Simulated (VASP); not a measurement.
# CeB2Ru3 in VASP: single point with PBEsol

Aim: the single point of CeB2Ru3 with PBEsol.

All numbers are computed with VASP 6.6.1; they aren't measurements. Logs are shortened: lines on timing, memory, paths and dates and some standing lists are left out, and cuts for length are marked.

### 1 The cell of the first run

The typed cell holds 6 atoms: a = 5.527 Å, b = 5.527 Å, c = 2.991 Å, α = 90.00°, β = 90.00°, γ = 120.00°.

### 2 Single point, PBEsol

Input file POSCAR:

```
CeB2Ru3
1.0
    5.5270000000      0.0000000000      0.0000000000
   -2.7635000000      4.7865200000      0.0000000000
    0.0000000000      0.0000000000      2.9910000000
Ru B Ce
3 2 1
Direct
    0.5000000000      0.0000000000      0.5000000000
    0.5000000000      0.5000000000      0.5000000000
    0.0000000000      0.5000000000      0.5000000000
    0.3333000000      0.6667000000      0.0000000000
    0.6666000000      0.3333000000      0.0000000000
    0.0000000000      0.0000000000      0.0000000000
```

Input file INCAR.step1:

```
SYSTEM = CeB2Ru3
ALGO     = Normal         ! electronic algorithm
EDIFF    = 1E-6           ! SCF threshold, eV
ENCUT    = 420            ! plane-wave cutoff, eV
GGA      = PS             ! functional
GGA_COMPAT= .FALSE.      
ISIF     = 2              ! what is computed and relaxed
ISMEAR   = -1             ! smearing method
LASPH    = .TRUE.         ! aspherical terms in the spheres
LCHARG   = .TRUE.         ! write CHGCAR
LMAXMIX  = 6              ! l up to which the mixer works
LORBIT   = 11             ! projections on sites
LREAL    = .FALSE.        ! projectors in reciprocal space
LWAVE    = .FALSE.        ! write WAVECAR
NBANDS   = 39             ! bands
NEDOS    = 2001           ! points of the DOS
NELM     = 200            ! most SCF steps
PREC     = Accurate       ! precision mode
SIGMA    = 0.1            ! smearing width, eV
```

Input file KPOINTS.step1:

```
k-points
0
G
  5 5 8
  0 0 0
```

Input file INCAR.step2:

```
SYSTEM = CeB2Ru3
ALGO     = Normal         ! electronic algorithm
EDIFF    = 1E-6           ! SCF threshold, eV
ENCUT    = 420            ! plane-wave cutoff, eV
GGA      = PS             ! functional
GGA_COMPAT= .FALSE.      
ICHARG   = 11             ! starting density
ISIF     = 2              ! what is computed and relaxed
ISMEAR   = -5             ! smearing method
LASPH    = .TRUE.         ! aspherical terms in the spheres
LCHARG   = .FALSE.        ! write CHGCAR
LMAXMIX  = 6              ! l up to which the mixer works
LORBIT   = 11             ! projections on sites
LREAL    = .FALSE.        ! projectors in reciprocal space
LWAVE    = .FALSE.        ! write WAVECAR
NEDOS    = 2001           ! points of the DOS
NELM     = 200            ! most SCF steps
PREC     = Accurate       ! precision mode
SIGMA    = 0.1            ! smearing width, eV
```

Input file KPOINTS.step2:

```
k-points
0
G
  8 8 12
  0 0 0
```

Potentials or basis: VASP PAW PBE potentials, release 64 (Ru_pv, B, Ce).

On the command line:

```sh
$ cat potpaw_PBE.64/Ru_pv/POTCAR potpaw_PBE.64/B/POTCAR potpaw_PBE.64/Ce/POTCAR > POTCAR
$ cp INCAR.step1 INCAR
$ cp KPOINTS.step1 KPOINTS
$ mpirun -np 1 vasp_std > vasp.out
$ cp INCAR.step2 INCAR
$ cp KPOINTS.step2 KPOINTS
$ mpirun -np 1 vasp_std > vasp.out
```

OUTCAR:

```text
SYSTEM = CeB2Ru3
   EDIFF = 1E-6
   ENCUT = 420
   GGA = PS
   ICHARG = 11
   ISIF = 2
   ISMEAR = -5
   LASPH = .TRUE.
   LORBIT = 11
   LREAL = .FALSE.
   NELM = 200
   PREC = Accurate

 ion  position               nearest neighbor table
   1  0.500  0.000  0.500-   4 2.19   5 2.19   4 2.19   5 2.19   2 2.76   3 2.76   2 2.76   3 2.76
                             6 3.14   6 3.14   6 3.14   6 3.14
   2  0.500  0.500  0.500-   5 2.19   5 2.19   4 2.19   4 2.19   1 2.76   1 2.76   3 2.76   3 2.76
                             6 3.14   6 3.14   6 3.14   6 3.14
   3  0.000  0.500  0.500-   4 2.19   4 2.19   5 2.19   5 2.19   1 2.76   1 2.76   2 2.76   2 2.76
                             6 3.14   6 3.14   6 3.14   6 3.14
   4  0.333  0.667  0.000-   1 2.19   1 2.19   3 2.19   3 2.19   2 2.19   2 2.19
   5  0.667  0.333  0.000-   1 2.19   1 2.19   2 2.19   2 2.19   3 2.19   3 2.19
   6  0.000  0.000  0.000-   2 3.14   3 3.14   2 3.14   3 3.14   3 3.14   3 3.14   2 3.14   2 3.14
                             1 3.14   1 3.14   1 3.14   1 3.14

  LATTYP: Found a hexagonal cell.
 ALAT       =     5.5270000000
 C/A-ratio  =     0.5411615705

  Lattice vectors:

 A1 = (   5.5270000000,   0.0000000000,   0.0000000000)
 A2 = (  -2.7635000000,   4.7865200000,   0.0000000000)
 A3 = (   0.0000000000,   0.0000000000,   2.9910000000)

Analysis of symmetry for initial positions (statically):
=====================================================================
 Subroutine PRICEL returns:
 Original cell was already a primitive cell.

 Routine SETGRP: Setting up the symmetry group for a
 hexagonal supercell.

 Subroutine GETGRP returns: Found  4 space group operations
 (whereof  4 operations were pure point group operations)
 out of a pool of 24 trial point group operations.

The static configuration has the point symmetry C_2v.

Analysis of symmetry for dynamics (positions and initial velocities):
=====================================================================
 Subroutine PRICEL returns:
 Original cell was already a primitive cell.

 Routine SETGRP: Setting up the symmetry group for a
 hexagonal supercell.

 Subroutine GETGRP returns: Found  4 space group operations
 (whereof  4 operations were pure point group operations)
 out of a pool of 24 trial point group operations.

The dynamic configuration has the point symmetry C_2v.

 Subroutine INISYM returns: Found  4 space group operations
 (whereof  4 operations are pure point group operations),
 and found     1 'primitive' translations

----------------------------------------------------------------------------------------

[... 121 lines left out ...]
     AMIX     =   0.40;   BMIX     =  1.00
     AMIX_MAG =   1.60;   BMIX_MAG =  1.00
  volume/ion in A,a.u.               =      13.19        89.00
  Fermi-wavevector in a.u.,A,eV,Ry     =   1.492852  2.821081 30.322028  2.228606
  Thomas-Fermi vector in A             =   2.605327
   LORBIT       =     11    0 simple, 1 ext, 2 COOP (PROOUT), +10 PAW based schemes
   GGA     = PS    functional components
   LHFCALC =     F    Hartree Fock is set to
   AEXX    =    0.0000 exact exchange contribution
   IVDW    =     0    specifies the selected vdW correction
   LEPSILON=     F    determine dielectric tensor
   LRPA    =     F    only Hartree local field effects (RPA)
 non-spin polarized calculation
 Fermi weights with tetrahedron method with Bloechl corrections
  energy-cutoff  :      420.00
  volume of cell :       79.13
 maximum number of plane-waves:      1576
 NGX is ok and might be reduce to    40

 number of electron      59.9999988 magnetization

 Free energy of the ion-electron system (eV)
  ---------------------------------------------------
  ext. energy  EPLUGINS =         0.00000000
  ---------------------------------------------------
  free energy    TOTEN  =       -54.14956184 eV

  energy without entropy =      -54.14956184  energy(sigma->0) =      -54.14956184

 E-fermi :  10.4499     XC(G=0): -13.1333

 val. band max:       10.5166587933   @ k =   0.0000   0.0000   0.0000
 cond. band min:      10.4220570446   @ k =   0.1250   0.0000   0.3333
 fundamental gap:     -0.0946017488
 Fermi energy:        10.4499432554

 k-point     1 :       0.0000    0.0000    0.0000
  band No.  band energies     occupation
      1     -32.4091      2.00000
      2     -31.9649      2.00000
      3     -31.9648      2.00000
      4     -31.8558      2.00000
      5     -31.7829      2.00000
      6     -31.7827      2.00000
[... 925 lines left out ...]
     35      11.2960      0.00000
     36      11.3796      0.00000

 [... further k-points ...]

------------------------ aborting loop because EDIFF is reached ----------------------------------------

  FORCE on cell =-STRESS in cart. coord.  units (eV):
  Direction    XX          YY          ZZ          XY          YZ          ZX
  --------------------------------------------------------------------------------------
  -------------------------------------------------------------------------------------
  Total       -3.9495916     -3.9487175     -2.0505949      0.0000000      0.0000000      0.0000000
  in kB      -79.9718278    -79.9541277    -41.5207032      0.0000000      0.0000000      0.0000000
  external PRESSURE =     -67.1488862 kB  Pullay stress =       0.0000000 kB

 VOLUME and BASIS-vectors are now :
 -----------------------------------------------------------------------------
  energy-cutoff  :      420.00
  volume of cell :       79.13
      direct lattice vectors                 reciprocal lattice vectors
     5.527000000  0.000000000  0.000000000     0.180929980  0.104460025  0.000000000
    -2.763500000  4.786520000  0.000000000     0.000000000  0.208920050  0.000000000
     0.000000000  0.000000000  2.991000000     0.000000000  0.000000000  0.334336342

 POSITION                                       TOTAL-FORCE (eV/Angst)
 -----------------------------------------------------------------------------------
      2.76350      0.00000      1.49550         0.000296      0.000000      0.000000
      1.38175      2.39326      1.49550        -0.001680      0.001124      0.000000
     -1.38175      2.39326      1.49550        -0.001680     -0.001124      0.000000
     -0.00028      3.19117      0.00000         0.001511     -0.000835      0.000000
      2.76322      1.59535      0.00000         0.001511      0.000835      0.000000
      0.00000      0.00000      0.00000         0.000041      0.000000      0.000000
 -----------------------------------------------------------------------------------
    total drift:                                0.000036     -0.000000      0.000000

  FREE ENERGIE OF THE ION-ELECTRON SYSTEM (eV)
  ---------------------------------------------------
  free  energy   TOTEN  =       -54.1495618350 eV

  energy  without entropy=      -54.1495618350  energy(sigma->0) =      -54.14956184

 total charge

# of ion       s       p       d       f       tot
--------------------------------------------------
    1        0.380   6.316   6.129   0.000  12.826
    2        0.380   6.316   6.129   0.000  12.825
    3        0.380   6.316   6.129   0.000  12.825
    4        0.719   1.097   0.000   0.000   1.816
    5        0.719   1.097   0.000   0.000   1.816
    6        2.024   5.671   0.999   0.962   9.656
--------------------------------------------------
tot          4.603  26.814  19.385   0.962  51.765
```

It took 5.6 min on 1 thread of Intel Xeon 8481C, shared host; peak memory 0.41 GiB.

Results:

```yaml
Valence_electrons_inside_the_program's_atomic_spheres: Ru 12.83, 12.82 (each value once); B 1.82; Ce 9.66
```

Levels at points of the mesh, in eV from the Fermi level:
```csv
k point,band 26,band 27,band 28,band 29,band 30,band 31,band 32,band 33,band 34,band 35
"(0.00, 0.00, 0.00)",-0.96,0.07,0.07,0.12,0.12,0.34,0.34,0.42,0.56,0.77
"(0.50, 0.00, 0.00)",-1.55,-0.88,-0.77,-0.68,-0.58,0.11,0.14,0.46,0.57,0.96
"(0.00, 0.50, 0.00)",-1.55,-0.88,-0.77,-0.68,-0.58,0.11,0.14,0.46,0.57,0.96
"(0.00, 0.00, 0.50)",-1.29,-1.19,-0.91,-0.91,-0.59,-0.59,0.45,0.93,1.10,1.10
"(0.50, 0.00, 0.50)",-1.57,-1.31,-0.32,-0.17,0.24,0.31,0.76,0.81,0.91,1.10
"(0.00, 0.50, 0.50)",-1.57,-1.31,-0.32,-0.17,0.24,0.31,0.76,0.81,0.91,1.10
```

Caveat: the PAW data sets were made with another functional, which shifts forces and pressure a little; spin-orbit coupling is left out, which moves the levels of the heavy elements; semilocal functionals describe open f shells poorly, which spoils levels, moments and volumes. Spin polarisation is off, so any magnetic state and its effect on volume and gap are missing.
